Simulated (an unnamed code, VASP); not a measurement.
## Ge3N4 (P6_3/m) in two plane-wave programs

Wanted: the spread between two codes on one cell, functional and k mesh. The cell is taken from a series of runs on this material, whose earlier steps may have relaxed, scaled, displaced or heated it; both programs get it as it stands.

Method: plane waves, with VASP 6.6.1 beside it; PBEsol, in the unnamed code.

## (1) The starting structure

It takes space group P6_3/m (No. 176, hexagonal). Conventional cell: a = 8.051 Å, b = 8.051 Å, c = 3.084 Å, α = 90.00°, β = 90.00°, γ = 120.00°. Ge has 4 N at 1.83 to 1.85 Å nearest. N has 3 Ge at 1.83 Å nearest. N has 3 Ge at 1.84 to 1.85 Å nearest. Farther neighbours and most contacts between anions are not listed.

Structure file:

```cif
data_structure
_symmetry_space_group_name_H-M 'P 1'
_symmetry_Int_Tables_number 1
_cell_length_a 8.0509
_cell_length_b 8.0509
_cell_length_c 3.0835
_cell_angle_alpha 90.000
_cell_angle_beta 90.000
_cell_angle_gamma 120.000
_cell_volume 173.09
loop_
_atom_site_label
_atom_site_type_symbol
_atom_site_fract_x
_atom_site_fract_y
_atom_site_fract_z
_atom_site_occupancy
Ge1 Ge 0.82915 0.23548 0.75000 1
Ge2 Ge 0.59366 0.82915 0.25000 1
Ge3 Ge 0.23548 0.40634 0.25000 1
Ge4 Ge 0.76452 0.59366 0.75000 1
Ge5 Ge 0.40634 0.17085 0.75000 1
Ge6 Ge 0.17085 0.76452 0.25000 1
N7 N 0.66667 0.33333 0.75000 1
N8 N 0.33333 0.66667 0.25000 1
N9 N 0.66963 0.97272 0.75000 1
N10 N 0.69691 0.66963 0.25000 1
N11 N 0.97272 0.30309 0.25000 1
N12 N 0.02728 0.69691 0.75000 1
N13 N 0.33037 0.02728 0.25000 1
N14 N 0.30309 0.33037 0.75000 1
```

## (2) VASP: relaxation of cell and atoms, PBEsol

The relaxed volume is the usual yardstick between codes: in a stiff, nearly cubic crystal its relative difference is about their pressure difference at one cell divided by the bulk modulus.

Lines of VASP's logs that name or quote its potential files are left out.

Input file INCAR:

```
SYSTEM = Ge3N4
PREC = Accurate
ENCUT = 600
EDIFF = 1E-07
NELM = 120
ISMEAR = 0
SIGMA = 0.01
LREAL = .FALSE.
ALGO = Normal
GGA = PS
NBANDS = 76
LORBIT = 11
LWAVE = .FALSE.
LCHARG = .FALSE.
ISIF = 3
IBRION = 2
NSW = 80
EDIFFG = -0.005
LASPH = .TRUE.
GGA_COMPAT = .FALSE.
NELMIN = 4
EFERMI = MIDGAP
KPAR = 4
```

Input file POSCAR:

```
Ge3N4
1.0
    8.0509310000      0.0000000000      0.0000000000
   -4.0254660000      6.9723110000      0.0000000000
    0.0000000000      0.0000000000      3.0835210000
Ge N
6 8
Direct
    0.8291483871      0.2354845640      0.7500000000
    0.5936639367      0.8291484142      0.2500000000
    0.2354845369      0.4063362632      0.2500000000
    0.7645156359      0.5936639638      0.7500000000
    0.4063362361      0.1708518128      0.7500000000
    0.1708517857      0.7645156630      0.2500000000
    0.6666667531      0.3333334468      0.7500000000
    0.3333334197      0.6666667802      0.2500000000
    0.6696317086      0.9727170792      0.7500000000
    0.6969147429      0.6696317357      0.2500000000
    0.9727170521      0.3030854570      0.2500000000
    0.0272831207      0.6969147700      0.7500000000
    0.3303684642      0.0272831478      0.2500000000
    0.3030854299      0.3303684913      0.7500000000
```

Input file KPOINTS:

```
Automatic mesh
0
Gamma
4 4 9
0 0 0
```

The projector-augmented-wave data sets are Ge_d and N (PBE family, release 64).

On the command line:

```bash
> mpirun -np 4 vasp_std
```

Numbers of over 12 decimals in the logs are rounded to 6 here.

Output:

```text
[banner, memory and clock lines left out]
running    4 mpi-ranks, on    1 nodes
 distrk:  each k-point on    1 cores,    4 groups
 distr:  one band on    1 cores,    1 groups

 POSCAR found type information on POSCAR GeN
 POSCAR found :  2 types and      14 ions
|                                                                             |
|               ----> ADVICE to this user running VASP <----                  |
|                                                                             |
|     You enforced a specific xc type in the INCAR file but a different       |
|     [... a line on the potential file left out ...]
|     I HOPE YOU KNOW WHAT YOU ARE DOING!                                     |
|                                                                             |

 LDA part: xc-table for (Slater+PW92), standard interpolation
 POSCAR, INCAR and KPOINTS ok, starting setup
 FFT: planning ... GRIDC
 FFT: planning ... GRID_SOFT
 FFT: planning ... GRID
 WAVECAR not read
 entering main loop
       N       E                     dE             d eps       ncg     rms          rms(c)
DAV:   1     0.209514806392E+04    0.20951E+04   -0.56255E+04  4184   0.468E+03
DAV:   2     0.416147091650E+03   -0.16790E+04   -0.15841E+04  3040   0.129E+03
DAV:   3    -0.563611803397E+02   -0.47251E+03   -0.45060E+03  3256   0.331E+02
DAV:   4    -0.112769409751E+03   -0.56408E+02   -0.55319E+02  3536   0.126E+02
DAV:   5    -0.115563618262E+03   -0.27942E+01   -0.27703E+01  3776   0.279E+01    0.225E+01
DAV:   6    -0.100856626338E+03    0.14707E+02   -0.46447E+01  4576   0.525E+01    0.820E+00
DAV:   7    -0.100944586012E+03   -0.87960E-01   -0.54751E+00  3592   0.928E+00    0.515E+00
DAV:   8    -0.100823996979E+03    0.12059E+00   -0.57641E-01  4336   0.762E+00    0.107E+00
DAV:   9    -0.100797928216E+03    0.26069E-01   -0.14141E-01  4320   0.324E+00    0.300E-01
DAV:  10    -0.100800092630E+03   -0.21644E-02   -0.12911E-02  4048   0.725E-01    0.155E-01
DAV:  11    -0.100800727757E+03   -0.63513E-03   -0.15756E-03  3680   0.278E-01    0.288E-02
DAV:  12    -0.100800753878E+03   -0.26121E-04   -0.12018E-04  4280   0.968E-02    0.121E-02
DAV:  13    -0.100800784781E+03   -0.30903E-04   -0.34448E-05  3576   0.435E-02    0.796E-03
DAV:  14    -0.100800792134E+03   -0.73530E-05   -0.15734E-05  3464   0.180E-02    0.569E-03
DAV:  15    -0.100800792392E+03   -0.25791E-06   -0.23675E-06  3344   0.113E-02    0.274E-03
DAV:  16    -0.100800792325E+03    0.67630E-07   -0.89753E-07  3624   0.605E-03
   1 F= -.10080079E+03 E0= -.10080079E+03  d E =-.100801E+03
[... from here on, the cycles between the ionic steps are left out ...]
   2 F= -.10080109E+03 E0= -.10080109E+03  d E =-.298091E-03
   3 F= -.10080110E+03 E0= -.10080110E+03  d E =-.306425E-03
   4 F= -.10080127E+03 E0= -.10080127E+03  d E =-.168117E-03
   5 F= -.10080167E+03 E0= -.10080167E+03  d E =-.569692E-03
   6 F= -.10080201E+03 E0= -.10080201E+03  d E =-.907412E-03
   7 F= -.10080229E+03 E0= -.10080229E+03  d E =-.279177E-03
   8 F= -.10080232E+03 E0= -.10080232E+03  d E =-.308916E-03
   9 F= -.10080238E+03 E0= -.10080238E+03  d E =-.631906E-04
  10 F= -.10080244E+03 E0= -.10080244E+03  d E =-.127090E-03
  11 F= -.10080249E+03 E0= -.10080249E+03  d E =-.433924E-04
 trial-energy change:   -0.000043  1 .order   -0.000043   -0.000049   -0.000036
 step:   0.6484(harm=  0.9098)  dis= 0.00118  next Energy=  -100.802518 (dE=-0.762E-04)
 bond charge predicted
       N       E                     dE             d eps       ncg     rms          rms(c)
DAV:   1    -0.100802535565E+03   -0.49922E-04   -0.22734E-02  3656   0.797E-01    0.459E-02
DAV:   2    -0.100802545437E+03   -0.98723E-05   -0.56284E-04  4152   0.174E-01    0.262E-02
DAV:   3    -0.100802528425E+03    0.17012E-04   -0.53736E-05  4552   0.588E-02    0.643E-03
DAV:   4    -0.100802528920E+03   -0.49492E-06   -0.16106E-05  3280   0.285E-02    0.404E-03
DAV:   5    -0.100802528451E+03    0.46945E-06   -0.10014E-06  3848   0.558E-03    0.219E-03
DAV:   6    -0.100802528269E+03    0.18196E-06   -0.15968E-07  1952   0.490E-03    0.113E-03
DAV:   7    -0.100802528123E+03    0.14584E-06   -0.78640E-08  1908   0.166E-03    0.292E-04
DAV:   8    -0.100802528142E+03   -0.18794E-07   -0.22692E-08  1696   0.125E-03
  12 F= -.10080253E+03 E0= -.10080253E+03  d E =-.859734E-04
 curvature:  -1.36 expect dE=-0.386E-04 dE for cont linesearch -0.634E-05
 trial: gam=-0.16900 g(F)=  0.402E-05 g(S)=  0.243E-04 ort = 0.580E-04 (trialstep = 0.324E+00)
 search vector abs. value=  0.294E-04
 reached required accuracy - stopping structural energy minimisation
```

From OUTCAR (step 2):

```text
ion  position               nearest neighbor table
   1  0.829  0.235  0.750-   7 1.83  11 1.84  11 1.84   9 1.85
   2  0.594  0.829  0.250-   8 1.83   9 1.84   9 1.84  10 1.85
   3  0.235  0.406  0.250-   8 1.83  14 1.84  14 1.84  11 1.85
   4  0.765  0.594  0.750-   7 1.83  10 1.84  10 1.84  12 1.85
   5  0.406  0.171  0.750-   7 1.83  13 1.84  13 1.84  14 1.85
   6  0.171  0.765  0.250-   8 1.83  12 1.84  12 1.84  13 1.85
   7  0.667  0.333  0.750-   5 1.83   1 1.83   4 1.83
   8  0.333  0.667  0.250-   2 1.83   6 1.83   3 1.83
   9  0.670  0.973  0.750-   2 1.84   2 1.84   1 1.85
  10  0.697  0.670  0.250-   4 1.84   4 1.84   2 1.85
  11  0.973  0.303  0.250-   1 1.84   1 1.84   3 1.85
  12  0.027  0.697  0.750-   6 1.84   6 1.84   4 1.85
  13  0.330  0.027  0.250-   5 1.84   5 1.84   6 1.85
  14  0.303  0.330  0.750-   3 1.84   3 1.84   5 1.85

  LATTYP: Found a hexagonal cell.
 ALAT       =     8.0509310000
 C/A-ratio  =     0.3830017920

 Subroutine GETGRP returns: Found 12 space group operations
 (whereof  6 operations were pure point group operations)

The static configuration has the point symmetry S_6 .
 The point group associated with its full space group is C_6h.

 Found     20 irreducible k-points:

   k-points           NKPTS =     20   k-points in BZ     NKDIM =     20   number of bands    NBANDS=     76

   dimension x,y,z NGX =    64 NGY =   64 NGZ =   28
   dimension x,y,z NGXF=   128 NGYF=  128 NGZF=   56

   ENCUT  =  600.0 eV  44.10 Ry    6.64 a.u.  16.08 16.08  6.16*2*pi/ulx,y,z

   NELECT =     124.0000    total number of electrons

 k-points in reciprocal lattice and weights: Automatic mesh
   0.00000000  0.00000000  0.00000000       0.007
   0.25000000  0.00000000  0.00000000       0.042
   0.50000000  0.00000000  0.00000000       0.021
   0.25000000  0.25000000  0.00000000       0.042
   0.00000000  0.00000000  0.11111111       0.014
   0.25000000  0.00000000  0.11111111       0.083
   0.50000000  0.00000000  0.11111111       0.042
   0.25000000  0.25000000  0.11111111       0.083
   0.00000000  0.00000000  0.22222222       0.014
[...]
0.50000000  0.00000000  0.44444444       0.042
   0.25000000  0.25000000  0.44444444       0.083

 average (electrostatic) potential at core
       1 -73.6971       2 -73.6971       3 -73.6971       4 -73.6971       5 -73.6971
       6 -73.6971       7 -62.6420       8 -62.6420       9 -62.9242      10 -62.9242
      11 -62.9242      12 -62.9242      13 -62.9242      14 -62.9242

 E-fermi :   6.0657

 k-point     1 :       0.0000    0.0000    0.0000
  band No.  band energies     occupation
    ...
     58       4.1238      2.00000
     59       4.1238      2.00000
     60       4.5518      2.00000
     61       4.7535      2.00000
     62       4.9944      2.00000
     63       7.1370      0.00000
     64       8.4227      0.00000
     65       8.4227      0.00000
     66       8.5753      0.00000
     67       8.8640      0.00000
    ...

 k-point     2 :       0.2500    0.0000    0.0000
  band No.  band energies     occupation
    ...
     58       3.8931      2.00000
     59       4.0412      2.00000
     60       4.5216      2.00000
     61       4.8018      2.00000
     62       4.9780      2.00000
     63       7.6890      0.00000
     64       8.4094      0.00000
     65       8.6635      0.00000
     66       8.7004      0.00000
     67       8.9168      0.00000
    ...

 k-point     3 :       0.5000    0.0000    0.0000
  band No.  band energies     occupation
    ...
     58       3.7610      2.00000
     59       3.8981      2.00000
     60       4.4829      2.00000
     61       4.8736      2.00000
     62       4.9397      2.00000
     63       8.1860      0.00000
     64       8.4347      0.00000
     65       8.7988      0.00000
     66       8.8410      0.00000
     67       9.0357      0.00000
    ...

  Total        0.0593799      0.0593799     -0.0031641     -0.0000013      0.0000000      0.0000000
  in kB        0.5503820      0.5503820     -0.0293276     -0.0000117      0.0000000      0.0000000
  external PRESSURE =       0.3571455 kB  Pullay stress =       0.0000000 kB

  energy-cutoff  :      600.00
  volume of cell :      172.86
      direct lattice vectors                 reciprocal lattice vectors
     8.047840069  0.000000462 -0.000000000     0.124256938  0.071739793  0.000000000
    -4.023920934  6.969633944 -0.000000000    -0.000000008  0.143479554  0.000000000
     0.000000000 -0.000000000  3.081744886    -0.000000000  0.000000000  0.324491493

 POSITION                                       TOTAL-FORCE (eV/Angst)
 -----------------------------------------------------------------------------------
      5.72961      1.65218      2.31131         0.000169      0.001878     -0.000000
      1.43398      5.78807      0.77044        -0.001542      0.001086      0.000000
      0.27171      2.83374      0.77044         0.001711      0.000792     -0.000000
      3.75221      4.13590      2.31131        -0.001711     -0.000792      0.000000
      2.58994      1.18156      2.31131         0.001542     -0.001086      0.000000
     -1.70569      5.31746      0.77044        -0.000169     -0.001878      0.000000
      4.02392      2.32321      2.31131        -0.000000     -0.000000      0.000000
     -0.00000      4.64642      0.77044        -0.000000     -0.000000      0.000000
      1.46933      6.78904      2.31131         0.002218      0.002326     -0.000000
      2.90303      4.66700      0.77044        -0.000905      0.003084     -0.000000
      6.61414      2.12204      0.77044         0.003123     -0.000758      0.000000
     -2.59022      4.84760      2.31131        -0.003123      0.000758     -0.000000
      2.55459      0.18060      0.77044        -0.002218     -0.002326      0.000000
      1.12089      2.30264      2.31131         0.000905     -0.003084      0.000000
 -----------------------------------------------------------------------------------
    total drift:                               -0.000903     -0.003330     -0.000037

  FREE ENERGIE OF THE ION-ELECTRON SYSTEM (eV)
  ---------------------------------------------------
  free  energy   TOTEN  =      -100.8025281417 eV

  energy  without entropy=     -100.8025281417  energy(sigma->0) =     -100.80252814

 reached required accuracy - stopping structural energy minimisation

 total charge
# of ion       s       p       d       tot
------------------------------------------
    1        1.001   1.356  10.366  12.723
    2        1.001   1.356  10.366  12.723
    3        1.001   1.356  10.366  12.723
    4        1.001   1.356  10.366  12.723
    5        1.001   1.356  10.366  12.723
    6        1.001   1.356  10.366  12.723
    7        1.212   2.582   0.000   3.795
    8        1.212   2.582   0.000   3.795
    9        1.208   2.574   0.000   3.782
   10        1.208   2.574   0.000   3.782
   11        1.208   2.574   0.000   3.782
   12        1.208   2.574   0.000   3.782
   13        1.208   2.574   0.000   3.782
   14        1.208   2.574   0.000   3.782
--------------------------------------------------
tot         15.682  28.743  62.199 106.623

[... 3 further parts left out ...]
```

CONTCAR:

```
Ge3N4
   1.00000000000000
     8.0478400690173721    0.0000004615337199   -0.0000000000000000
    -4.0239209336324278    6.9696339442158930   -0.0000000000000000
     0.0000000000000000   -0.0000000000000000    3.0817448855399876
  Ge              N
     6     8
Direct
     0.8304700901418850    0.2370535567876229    0.7500000000000000
     0.5934166469542685    0.8304701172419056    0.2500000000000000
     0.2370535296876182    0.4065835529457159    0.2500000000000000
     0.7629466431123818    0.5934166740542781    0.7500000000000000
     0.4065835258457315    0.1695301097580954    0.7500000000000000
     0.1695300826581151    0.7629466702123713    0.2500000000000000
     0.6666667531000030    0.3333334467999975    0.7500000000000000
     0.3333334196999971    0.6666667802000035    0.2500000000000000
     0.6696189815857215    0.9740878045976212    0.7500000000000000
     0.6955312904881079    0.6696190086857287    0.2500000000000000
     0.9740877774976135    0.3044689094118931    0.2500000000000000
     0.0259123953023865    0.6955313175881078    0.7500000000000000
     0.3303811912142786    0.0259124224023798    0.2500000000000000
     0.3044688823118921    0.3303812183142724    0.7500000000000000
```

The run keeps the 12 symmetry operations of its start, so it cannot find a distortion of lower symmetry.

(Part 1 of 2 ends here.)

[Lines on the potential files, build, host, timing and source positions are cut from VASP's logs without a mark.]

[Logs are printed without paths, hosts, clocks, repeated set-up lines and the standing remarks that a program may print on its own settings, such as how far it seeks lower states.]

[Hosts, paths, dates, database ids (printed as entryN), source tags and the programs' standing remarks are cut or masked in the printed files.]

[VASP runs that did not converge can be left out without a line of their own.]
